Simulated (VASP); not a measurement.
# Hf3Ti: structure and properties in VASP, part 6 of 6

Wanted: the relaxed cell of Hf3Ti and its properties. The cell is invented: other elements were put on sites of a known structure type. It may not be a known or stable phase.

VASP 6.6.1, plane waves and PAW; the level of theory is named at each step.

Still holding for the runs below: The k-mesh is coarse for a metal.

So far. Step 6 (Total and projected DOS (PBEsol)): The finer mesh and the other smearing move the Fermi level by -0.07 eV from the 7×7×2 run, one measure of the sampling error in the zero of the bands above. Of the states within 0.3 eV of the Fermi level, the largest shares in the PAW spheres are Hf d 37 %, Ti d 23 % and Hf p 12 %. The rest lies in smaller channels or between the spheres. The relaxed cell has a = 3.101, c = 9.802 Å (conventional setting).

## 8. Electric field gradients (PBEsol)

This step: PBEsol; plane waves and PAW (Hf_pv, Ti_sv); invented cell (VASP 6.6.1).

Field gradients probe how far the charge around each nucleus departs from cubic symmetry; LASPH keeps the non-spherical terms inside the spheres.

The input, INCAR:

```
SYSTEM = Hf3Ti
PREC = Accurate
ENCUT = 400
EDIFF = 1E-07
NELM = 100
ISMEAR = 1
SIGMA = 0.2
LREAL = .FALSE.
ALGO = Normal
GGA = PS
NBANDS = 27
LORBIT = 11
LWAVE = .FALSE.
LCHARG = .FALSE.
KPAR = 2
LEFG = .TRUE.
LASPH = .TRUE.
```

The input, POSCAR:

```
Hf3Ti
1.0
    3.1007638671      0.0000000000      0.0000000000
   -1.5503819285      2.6853402810      0.0000000000
    0.0000000000      0.0000000000      9.8015148450
Hf Ti
3 1
Direct
    0.3333333300      0.6666666700      0.5000000000
    0.0000000000      0.0000000000      0.7596028180
    0.0000000000      0.0000000000      0.2403971820
    0.3333333300      0.6666666700      0.0000000000
```

The input, KPOINTS:

```
Automatic mesh
0
Gamma
7 7 2
0 0 0
```

Potentials, in the order of the species: Hf_pv and Ti_sv (PBE family, release 64).

On the command line:

```console
mpirun -np 2 vasp_std
```

The log of the run:

```text
[... set-up lines as in an earlier step ...]
 entering main loop
       N       E                     dE             d eps       ncg     rms          rms(c)
DAV:   1     0.271786761685E+03    0.27179E+03   -0.20050E+04   864   0.135E+03
DAV:   2    -0.122316460120E+02   -0.28402E+03   -0.27801E+03   900   0.396E+02
DAV:   3    -0.403373939708E+02   -0.28106E+02   -0.27160E+02  1464   0.889E+01
DAV:   4    -0.424564910206E+02   -0.21191E+01   -0.20804E+01  1176   0.191E+01
DAV:   5    -0.425383497852E+02   -0.81859E-01   -0.81667E-01  1214   0.355E+00    0.903E+01
DAV:   6    -0.435790950920E+02   -0.10407E+01   -0.36520E+01  1246   0.377E+01    0.270E+01
DAV:   7    -0.643429218888E+02   -0.20764E+02   -0.43781E+02  1345   0.898E+01    0.633E+01
DAV:   8    -0.541602706648E+02    0.10183E+02   -0.45061E+01   983   0.211E+01    0.474E+01
DAV:   9    -0.469375667043E+02    0.72227E+01   -0.81813E+00  1281   0.132E+01    0.308E+01
DAV:  10    -0.419653221371E+02    0.49722E+01   -0.81468E+00  1386   0.123E+01    0.173E+01
DAV:  11    -0.406910107193E+02    0.12743E+01   -0.17100E+00  1407   0.128E+01    0.131E+01
DAV:  12    -0.404683511145E+02    0.22266E+00   -0.17287E-01  1240   0.282E+00    0.117E+01
DAV:  13    -0.405297987541E+02   -0.61448E-01   -0.11503E-02  1131   0.856E-01    0.120E+01
DAV:  14    -0.403501393694E+02    0.17966E+00   -0.48298E-02  1185   0.181E+00    0.109E+01
DAV:  15    -0.397638584282E+02    0.58628E+00   -0.55882E+00  1244   0.152E+01    0.472E+00
DAV:  16    -0.397222628666E+02    0.41596E-01   -0.14832E+00  1206   0.582E+00    0.287E+00
DAV:  17    -0.397227030197E+02   -0.44015E-03   -0.26703E-02  1103   0.870E-01    0.276E+00
DAV:  18    -0.396996134280E+02    0.23090E-01   -0.10249E-01  1234   0.166E+00    0.121E+00
DAV:  19    -0.396995841479E+02    0.29280E-04   -0.38214E-03  1172   0.385E-01    0.809E-01
DAV:  20    -0.397004157645E+02   -0.83162E-03   -0.27681E-03  1132   0.343E-01    0.778E-01
DAV:  21    -0.396990232587E+02    0.13925E-02   -0.29685E-03  1125   0.372E-01    0.357E-01
DAV:  22    -0.396986661365E+02    0.35712E-03   -0.29967E-03  1424   0.331E-01    0.962E-02
DAV:  23    -0.396986728607E+02   -0.67242E-05   -0.81855E-05  1084   0.605E-02    0.699E-02
DAV:  24    -0.396986676364E+02    0.52243E-05   -0.31373E-05  1167   0.377E-02    0.353E-02
DAV:  25    -0.396986697735E+02   -0.21371E-05   -0.27190E-05  1213   0.295E-02    0.246E-02
DAV:  26    -0.396986684067E+02    0.13668E-05   -0.21616E-06  1169   0.957E-03    0.164E-02
DAV:  27    -0.396986676597E+02    0.74700E-06   -0.81882E-07  1082   0.522E-03    0.112E-02
DAV:  28    -0.396986669469E+02    0.71274E-06   -0.16891E-06  1120   0.665E-03    0.345E-03
DAV:  29    -0.396986668630E+02    0.83981E-07   -0.89590E-08   695   0.183E-03
ion   1
     0.0000000     0.0000004     0.0000000    -1.0686141    -0.0000000    -0.0000001
     0.0000654     0.0000004     0.0000000    -1.0686141    -0.0000000    -0.0000001
     0.0000901     0.0000004     0.0000000    -1.0686141    -0.0000000    -0.0000001
     0.0001241     0.0000004     0.0000000    -1.0686141    -0.0000000    -0.0000001
     0.0001709     0.0000004     0.0000000    -1.0686140    -0.0000000    -0.0000001

     0.0000000     0.0000491     0.0000000   -33.9133392    -0.0000000    -0.0000093
     0.0000654     0.0000491     0.0000000   -33.8861429    -0.0000000    -0.0000093
     0.0000901     0.0000491     0.0000000   -33.8726848    -0.0000000    -0.0000093
     0.0001241     0.0000490     0.0000000   -33.8518600    -0.0000000    -0.0000093
     0.0001709     0.0000490     0.0000000   -33.8197690    -0.0000000    -0.0000093

ion   2
     0.0000000     0.0000004     0.0000000    -1.6505115    -0.0000000    -0.0000001
     0.0000654     0.0000004     0.0000000    -1.6505115    -0.0000000    -0.0000001
     0.0000901     0.0000004     0.0000000    -1.6505115    -0.0000000    -0.0000001
     0.0001241     0.0000004     0.0000000    -1.6505114    -0.0000000    -0.0000001
     0.0001709     0.0000004     0.0000000    -1.6505114    -0.0000000    -0.0000001

     0.0000000     0.0000492     0.0000000   -55.1121675    -0.0000000    -0.0000093
     0.0000654     0.0000491     0.0000000   -55.0679230    -0.0000000    -0.0000093
     0.0000901     0.0000491     0.0000000   -55.0460978    -0.0000000    -0.0000093
     0.0001241     0.0000491     0.0000000   -55.0123683    -0.0000000    -0.0000093
     0.0001709     0.0000490     0.0000000   -54.9604569    -0.0000000    -0.0000093

ion   3
     0.0000000     0.0000004    -0.0000000    -1.6505115     0.0000000    -0.0000001
     0.0000654     0.0000004    -0.0000000    -1.6505115     0.0000000    -0.0000001
     0.0000901     0.0000004    -0.0000000    -1.6505115     0.0000000    -0.0000001
     0.0001241     0.0000004    -0.0000000    -1.6505114     0.0000000    -0.0000001
     0.0001709     0.0000004    -0.0000000    -1.6505114     0.0000000    -0.0000001

     0.0000000     0.0000492    -0.0000000   -55.1121675     0.0000000    -0.0000093
     0.0000654     0.0000491    -0.0000000   -55.0679230     0.0000000    -0.0000093
     0.0000901     0.0000491    -0.0000000   -55.0460978     0.0000000    -0.0000093
     0.0001241     0.0000491    -0.0000000   -55.0123683     0.0000000    -0.0000093
     0.0001709     0.0000490    -0.0000000   -54.9604569     0.0000000    -0.0000093

ion   4
     0.0000000     0.0000006    -0.0000000    -0.4730783    -0.0000000    -0.0000001
     0.0000422     0.0000006    -0.0000000    -0.4730783    -0.0000000    -0.0000001
     0.0000581     0.0000006    -0.0000000    -0.4730783    -0.0000000    -0.0000001
     0.0000800     0.0000006    -0.0000000    -0.4730782    -0.0000000    -0.0000001
     0.0001102     0.0000006    -0.0000000    -0.4730782    -0.0000000    -0.0000001

     0.0000000     0.0000126     0.0000000    -9.3498402    -0.0000000    -0.0000024
     0.0000422     0.0000126     0.0000000    -9.3497031    -0.0000000    -0.0000024
     0.0000581     0.0000126     0.0000000    -9.3496187    -0.0000000    -0.0000024
     0.0000800     0.0000126     0.0000000    -9.3494777    -0.0000000    -0.0000024
     0.0001102     0.0000126     0.0000000    -9.3492433    -0.0000000    -0.0000024

   1 F= -.39698667E+02 E0= -.39699559E+02  d E =0.267572E-02
```

Wall time 15 s (2 MPI ranks of Intel Xeon 6975P-C (Granite Rapids), shared host); peak memory 0.31 GiB.

From OUTCAR (step 8):

```text
   NELECT =      42.0000    total number of electrons

 E-fermi :   5.7947

 k-point     1 :       0.0000    0.0000    0.0000
  band No.  band energies     occupation
    ...
     15       0.1638      2.00000
     16       0.7686      2.00000
     17       2.3487      2.00000
     18       5.7613      1.27880
     19       5.8398      0.62882
     20       6.3374     -0.00085
     21       6.3374     -0.00085
     22       6.5689     -0.00000
     23       6.5689     -0.00000
     24       6.6822     -0.00000
    ...

  Total        0.0021955      0.0021955      0.0202045      0.0000000      0.0000000      0.0000000
  in kB        0.0430997      0.0430997      0.3966400      0.0000000      0.0000000      0.0000000
  external PRESSURE =       0.1609464 kB  Pullay stress =       0.0000000 kB

 POSITION                                       TOTAL-FORCE (eV/Angst)
 -----------------------------------------------------------------------------------
     -0.00000      1.79023      4.90076        -0.000000      0.000000     -0.000000
      0.00000      0.00000      7.44526        -0.000000      0.000000      0.004349
      0.00000      0.00000      2.35626        -0.000000      0.000000     -0.004349
     -0.00000      1.79023      0.00000         0.000000     -0.000000     -0.000000
 -----------------------------------------------------------------------------------
    total drift:                                0.000034     -0.000020     -0.000000

  FREE ENERGIE OF THE ION-ELECTRON SYSTEM (eV)
  ---------------------------------------------------
  free  energy   TOTEN  =       -39.6986668630 eV

  energy  without entropy=      -39.7013425799  energy(sigma->0) =      -39.69955877

 Electric field gradients after diagonalization (V/A^2)
 (convention: |V_zz| > |V_xx| > |V_yy|)
----------------------------------------------------------------------
 ion       V_xx      V_yy      V_zz     asymmetry (V_yy - V_xx)/ V_zz
----------------------------------------------------------------------
   1     -21.253   -21.250    42.503       0.000
   2     -34.510   -34.509    69.020       0.000
   3     -34.510   -34.509    69.020       0.000
   4      -6.576    -6.573    13.149       0.000
----------------------------------------------------------------------

[... 8 parts as in an earlier step ...]

[... 9 further parts left out ...]
```

This step gave:

```yaml
scf_cycles: 29
bands: 27
irreducible_k_points: 16
free_energy_toten: -39.70 eV
energy_at_zero_smearing: -39.70 eV
fermi_energy: 5.795 eV
pressure: 0.01609 GPa
```

Electric field gradients, by row:

| atom | Vxx (V/Å²) | Vyy (V/Å²) | Vzz (V/Å²) | asymmetry |
| --- | --- | --- | --- | --- |
| Hf1 | -21.25 | -21.25 | 42.5 | 0 |
| Hf2 | -34.51 | -34.51 | 69.02 | 0 |
| Hf3 | -34.51 | -34.51 | 69.02 | 0 |
| Ti4 | -6.576 | -6.573 | 13.15 | 0 |

The largest gradient, 69.02 V/Å², sits on Hf2 and like sites; times the quadrupole moment of a nucleus that has one, it gives the coupling that NMR and NQR see.

## 9. Outcome

```json
{
 "relaxed volume": "20.40 Å³/atom",
 "relaxed conventional cell a, b, c": "3.101, 3.101, 9.802 Å; angles 90.0, 90.0, 120.0°",
 "space group after relaxing, within 0.02 Å": "P-6m2 (No. 187)",
 "band gap": "none, a metal",
 "DOS at the Fermi level": "3.04 states/eV/cell",
 "band gap (PBEsol + SOC)": "none, a metal",
 "largest field gradient Vzz": "69.02 V/Å² on Hf2"
}
```

With PBEsol, Hf3Ti relaxes to 20.40 Å³/atom in space group P-6m2 (held by the symmetry of the run) and comes out as a metal. Band structure (PBEsol): Of the bands kept, 5 cross the Fermi level on this path. Band structure (PBEsol + SOC): Of the bands kept, 10 cross the Fermi level on this path (spinor bands, one electron each). LASPH was switched on together with spin-orbit coupling, so shifts put down to the coupling hold both changes. The k-sampling is coarse for a metal, so the Fermi level, pressures and the shape of the cell carry errors. No search among competing phases was made. All values are for a static lattice at zero temperature.

[Lines on the potential files, build, host, timing and source positions are cut from VASP's logs without a mark.]

[Logs are printed without paths, hosts, clocks, repeated set-up lines and the standing remarks that a program may print on its own settings, such as how far it seeks lower states.]

[Hosts, paths, dates, database ids (printed as entryN), source tags and the programs' standing remarks are cut or masked in the printed files.]

[A measured line is paired with the nearest computed mode of its activity, which favours agreement.]

[In band tables of VASP the shares of atoms and orbitals are scaled to a sum of 1 inside the atoms' spheres.]
